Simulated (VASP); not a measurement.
# LaGa3Cu (I4mm) in VASP: single point with r2SCAN

Aim: the single point of LaGa3Cu with r2SCAN.

Program: VASP 6.6.1. These are calculated values, not measurements. Logs are shortened: lines on timing, memory, paths and dates and some standing lists are left out, and cuts for length are marked.

## (1) The cell of the first run

Symmetry: I4mm, No. 107, tetragonal system. Conventional cell: a = 4.282 Å, b = 4.282 Å, c = 10.411 Å, α = 90.00°, β = 90.00°, γ = 90.00°. La (site symmetry 4mm) has 13 Ga at 3.19 to 4.19 Å and 5 Cu at 3.33 to 3.81 Å and 4 La at 4.28 Å within 4.3 Å. Ga (site symmetry 2mm) has 2 Cu at 2.45 Å and 6 Ga at 2.67 to 3.03 Å within 3.2 Å. Ga (site symmetry 4mm) has 1 Cu at 2.42 Å and 4 Ga at 2.67 Å and 4 La at 3.19 Å within 3.2 Å. Within 3.2 Å of Cu (site symmetry 4mm) lie 5 Ga at 2.42 to 2.45 Å.

## (2) Single point, r2SCAN

POSCAR

```
LaGa3Cu
1.0
   -2.1410151498      2.1410151498      5.2054194414
    2.1410151498     -2.1410151498      5.2054194414
    2.1410151498      2.1410151498     -5.2054194414
La Ga Cu
1 3 1
Direct
    0.1411221687      0.1411221687      0.0000000000
    0.8918342320      0.3918342320      0.5000000000
    0.3918342320      0.8918342320      0.5000000000
    0.7390718454      0.7390718454      0.0000000000
    0.5070375218      0.5070375218      0.0000000000
```

INCAR.step1

```
SYSTEM = LaGa3Cu
ALGO = Normal
EDIFF = 1E-4
ENCUT = 520
GGA = PE
ISMEAR = -1
LASPH = .TRUE.
LCHARG = .FALSE.
LREAL = .FALSE.
LWAVE = .TRUE.
NBANDS = 38
NELM = 100
PREC = Accurate
SIGMA = 0.1
```

INCAR.step2

```
SYSTEM = LaGa3Cu
ALGO = Normal
EDIFF = 1E-6
ENCUT = 520
ISIF = 2
ISMEAR = -1
ISTART = 1
LASPH = .TRUE.
LCHARG = .FALSE.
LMIXTAU = .TRUE.
LREAL = .FALSE.
LWAVE = .FALSE.
METAGGA = R2SCAN
NBANDS = 38
NELM = 100
PREC = Accurate
SIGMA = 0.1
```

KPOINTS

```
k-points
0
G
  8 8 8
  0 0 0
```

Potentials or basis: VASP PAW PBE potentials, release 64 (La, Ga_d, Cu).

The run is started by

```bash
$ cat potpaw_PBE.64/La/POTCAR potpaw_PBE.64/Ga_d/POTCAR potpaw_PBE.64/Cu/POTCAR > POTCAR
$ cp INCAR.step1 INCAR
$ mpirun -np 1 vasp_std > vasp.out
$ cp INCAR.step2 INCAR
$ mpirun -np 1 vasp_std > vasp.out
```

OUTCAR:

```text
SYSTEM = LaGa3Cu
   EDIFF = 1E-6
   ENCUT = 520
   ISIF = 2
   ISMEAR = -1
   ISTART = 1
   LASPH = .TRUE.
   LREAL = .FALSE.
   METAGGA = R2SCAN
   NELM = 100
   PREC = Accurate

 ion  position               nearest neighbor table
   1  0.141  0.141  0.000-   4 3.19   4 3.19   4 3.19   4 3.19
   2  0.892  0.392  0.500-   5 2.45   5 2.45   4 2.67   4 2.67
   3  0.392  0.892  0.500-   5 2.45   5 2.45   4 2.67   4 2.67
   4  0.739  0.739  0.000-   5 2.42   2 2.67   3 2.67   2 2.67   3 2.67   1 3.19   1 3.19   1 3.19
                             1 3.19
   5  0.507  0.507  0.000-   4 2.42   3 2.45   2 2.45   3 2.45   2 2.45

  LATTYP: Found a body centered tetragonal cell.
 ALAT       =     4.2820302996
 C/A-ratio  =     2.4312856646

  Lattice vectors:

 A1 = (  -2.1410151498,   2.1410151498,   5.2054194414)
 A2 = (   2.1410151498,  -2.1410151498,   5.2054194414)
 A3 = (   2.1410151498,   2.1410151498,  -5.2054194414)

Analysis of symmetry for initial positions (statically):
=====================================================================
 Subroutine PRICEL returns:
 Original cell was already a primitive cell.

 Routine SETGRP: Setting up the symmetry group for a
 body centered tetragonal supercell.

 Subroutine GETGRP returns: Found  8 space group operations
 (whereof  8 operations were pure point group operations)
 out of a pool of 16 trial point group operations.

The static configuration has the point symmetry C_4v.

Analysis of symmetry for dynamics (positions and initial velocities):
=====================================================================
 Subroutine PRICEL returns:
 Original cell was already a primitive cell.

 Routine SETGRP: Setting up the symmetry group for a
 body centered tetragonal supercell.

 Subroutine GETGRP returns: Found  8 space group operations
 (whereof  8 operations were pure point group operations)
 out of a pool of 16 trial point group operations.

The dynamic configuration has the point symmetry C_4v.

 Subroutine INISYM returns: Found  8 space group operations
 (whereof  8 operations are pure point group operations),
 and found     1 'primitive' translations

----------------------------------------------------------------------------------------

                                     Primitive cell

  volume of cell :      95.4454

  direct lattice vectors                    reciprocal lattice vectors
    -2.141015150  2.141015150  5.205419441     0.000000000  0.233534078  0.096053739
[... 94 lines left out ...]
   EDIFFG = 0.1E-04   stopping-criterion for IOM
   NSW    =      0    number of steps for IOM
   IBRION =     -1    ionic relax: 0-MD 1-quasi-New 2-CG
   NFREE  =      0    steps in history (QN), initial steepest desc. (CG)
   ISIF   =      2    stress and relaxation
   ISYM   =      2    0-nonsym 1-usesym 2-fastsym
   POTIM  = 0.5000    time-step for ionic-motion
   TEBEG  =    0.0;   TEEND  =   0.0 temperature during run
   PSTRESS=    0.0 pullay stress
   NELECT =      61.0000    total number of electrons
   NUPDOWN=      -1.0000    fix difference up-down
   EMIN   =  10.00;   EMAX   =-10.00  energy-range for DOS
   EFERMI =   0.00;   METHOD = LEGACY
   ISMEAR =    -1;   SIGMA  =   0.10  broadening in eV -4-tet -1-fermi 0-gaus
   EFERMI_NEDOS =   21; number of points for ismear=-14 and -15
   IALGO  =     38    algorithm
   IMIX   =      4    mixing-type and parameters
     AMIX     =   0.40;   BMIX     =  1.00
     AMIX_MAG =   1.60;   BMIX_MAG =  1.00
  volume/ion in A,a.u.               =      19.09       128.82
  Fermi-wavevector in a.u.,A,eV,Ry     =   1.410153  2.664804 27.055631  1.988533
  Thomas-Fermi vector in A             =   2.532136
   LORBIT       =      0    0 simple, 1 ext, 2 COOP (PROOUT), +10 PAW based schemes
   METAGGA = R2SCAN    functional components
   LHFCALC =     F    Hartree Fock is set to
   AEXX    =    0.0000 exact exchange contribution
   IVDW    =     0    specifies the selected vdW correction
   LEPSILON=     F    determine dielectric tensor
   LRPA    =     F    only Hartree local field effects (RPA)
 non-spin polarized calculation
  energy-cutoff  :      520.00
  volume of cell :       95.45
 maximum number of plane-waves:      2594
 NGX is ok and might be reduce to    48
   NGX = 23   NGY = 23   NGZ = 23

 number of electron      60.9999999 magnetization

 Free energy of the ion-electron system (eV)
  ---------------------------------------------------
  ext. energy  EPLUGINS =         0.00000000
  ---------------------------------------------------
  free energy    TOTEN  =       -77.98058393 eV

  energy without entropy =      -77.93339560  energy(sigma->0) =      -77.95698977

 E-fermi :   7.3467     XC(G=0): -12.1372

 val. band max:        7.3412953903   @ k =   0.1250  -0.0000   0.0000
 cond. band min:       7.3567462667   @ k =  -0.3750  -0.3750   0.3750
 fundamental gap:      0.0154508764
 Fermi energy:         7.3466573409

 k-point     1 :       0.0000    0.0000    0.0000
  band No.  band energies     occupation
      1     -26.4511      2.00000
      2      -9.9147      2.00000
      3      -9.6814      2.00000
      4      -9.6814      2.00000
      5      -8.0502      2.00000
      6      -8.0094      2.00000
[... 973 lines left out ...]
     37       9.9515      0.00000
     38       9.9806      0.00000

 [... further k-points ...]

------------------------ aborting loop because EDIFF is reached ----------------------------------------

  FORCE on cell =-STRESS in cart. coord.  units (eV):
  Direction    XX          YY          ZZ          XY          YZ          ZX
  --------------------------------------------------------------------------------------
  -------------------------------------------------------------------------------------
  Total       -0.0046724     -0.0046724     -0.0032008      0.0000000      0.0000000      0.0000000
  in kB       -0.0784329     -0.0784329     -0.0537298      0.0000000      0.0000000      0.0000000
  external PRESSURE =      -0.0701985 kB  Pullay stress =       0.0000000 kB

 VOLUME and BASIS-vectors are now :
 -----------------------------------------------------------------------------
  energy-cutoff  :      520.00
  volume of cell :       95.45
      direct lattice vectors                 reciprocal lattice vectors
    -2.141015150  2.141015150  5.205419441     0.000000000  0.233534078  0.096053739
     2.141015150 -2.141015150  5.205419441     0.233534078  0.000000000  0.096053739
     2.141015150  2.141015150 -5.205419441     0.233534078  0.233534078  0.000000000

 POSITION                                       TOTAL-FORCE (eV/Angst)
 -----------------------------------------------------------------------------------
      0.00000      0.00000      1.46920        -0.000000     -0.000000     -0.006309
     -0.00000      2.14102      4.07932         0.000000     -0.000000     -0.003706
      2.14102     -0.00000      4.07932        -0.000000      0.000000     -0.003706
      0.00000      0.00000      7.69436         0.000000      0.000000      0.000656
      0.00000      0.00000      5.27869        -0.000000      0.000000      0.013064
 -----------------------------------------------------------------------------------
    total drift:                               -0.000097     -0.000097     -0.015920

  FREE ENERGIE OF THE ION-ELECTRON SYSTEM (eV)
  ---------------------------------------------------
  free  energy   TOTEN  =       -77.9805839296 eV

  energy  without entropy=      -77.9333956034  energy(sigma->0) =      -77.95698977
```

OSZICAR.step1:

```text
N       E                     dE             d eps       ncg     rms          rms(c)
DAV:   1     0.515412300460E+03    0.51541E+03   -0.26591E+04  4548   0.291E+03
DAV:   2     0.848114535050E+02   -0.43060E+03   -0.39773E+03  4796   0.541E+02
DAV:   3    -0.122535430629E+02   -0.97065E+02   -0.91708E+02  5114   0.225E+02
DAV:   4    -0.221318461513E+02   -0.98783E+01   -0.95425E+01  7512   0.648E+01
DAV:   5    -0.227229956737E+02   -0.59115E+00   -0.58872E+00  8128   0.141E+01    0.176E+01
DAV:   6    -0.267464418518E+02   -0.40234E+01   -0.17341E+02  6264   0.163E+02    0.153E+01
DAV:   7    -0.207084368723E+02    0.60380E+01   -0.37546E+01  6000   0.773E+01    0.565E+00
DAV:   8    -0.202811384204E+02    0.42730E+00   -0.50874E+00  7432   0.220E+01    0.306E+00
DAV:   9    -0.201842682556E+02    0.96870E-01   -0.39868E+00  7640   0.233E+01    0.232E+00
DAV:  10    -0.201385450829E+02    0.45723E-01   -0.64515E-01  7634   0.851E+00    0.127E+00
DAV:  11    -0.201115904843E+02    0.26955E-01   -0.13678E-01  7248   0.420E+00    0.330E-01
DAV:  12    -0.201114730031E+02    0.11748E-03   -0.20382E-02  6748   0.166E+00    0.972E-02
DAV:  13    -0.201113901743E+02    0.82829E-04   -0.18556E-03  7120   0.748E-01    0.371E-02
DAV:  14    -0.201113826810E+02    0.74933E-05   -0.44991E-04  5290   0.246E-01
   1 F= -.20111383E+02 E0= -.20085453E+02  d E =-.518585E-01
```

Wall time 30 min (1 thread of AMD EPYC 7R13 (Zen 3), shared host); peak memory 0.5 GiB.

Results:

- Free energy: -77.9806 eV
- Pressure: 0.0 GPa
- Largest force: 0.013 eV/Å
- Band gap on the k mesh: zero (an odd number of electrons rules out a gap without spin polarisation)

Forces on the atoms (eV/Å):
```
La   0.000  0.000 -0.006
Ga   0.000  0.000 -0.004
Ga   0.000  0.000 -0.004
Ga   0.000  0.000  0.001
Cu   0.000  0.000  0.013
```

Levels at points of the mesh, in eV from the Fermi level:
| k point | band 27 | band 28 | band 29 | band 30 | band 31 | band 32 | band 33 | band 34 | band 35 | band 36 |
| --- | --- | --- | --- | --- | --- | --- | --- | --- | --- | --- |
| (0.00, 0.00, 0.00) | -2.94 | -1.78 | -1.78 | -1.68 | 0.02 | 1.43 | 1.43 | 2.45 | 2.51 | 2.51 |
| (0.50, 0.00, 0.00) | -3.13 | -2.85 | -1.18 | 0.10 | 0.63 | 0.72 | 1.59 | 1.81 | 2.40 | 2.44 |
| (0.50, 0.50, 0.00) | -3.34 | -3.21 | -2.45 | -2.06 | -1.38 | 2.12 | 2.28 | 2.38 | 2.58 | 2.59 |
| (0.50, 0.50, 0.50) | -1.74 | -1.67 | -1.67 | 0.48 | 1.55 | 1.55 | 1.60 | 1.86 | 2.23 | 2.31 |

Caveat: the PAW data sets were made with another functional, which shifts forces and pressure a little; spin-orbit coupling is left out, which moves the levels of the heavy elements.
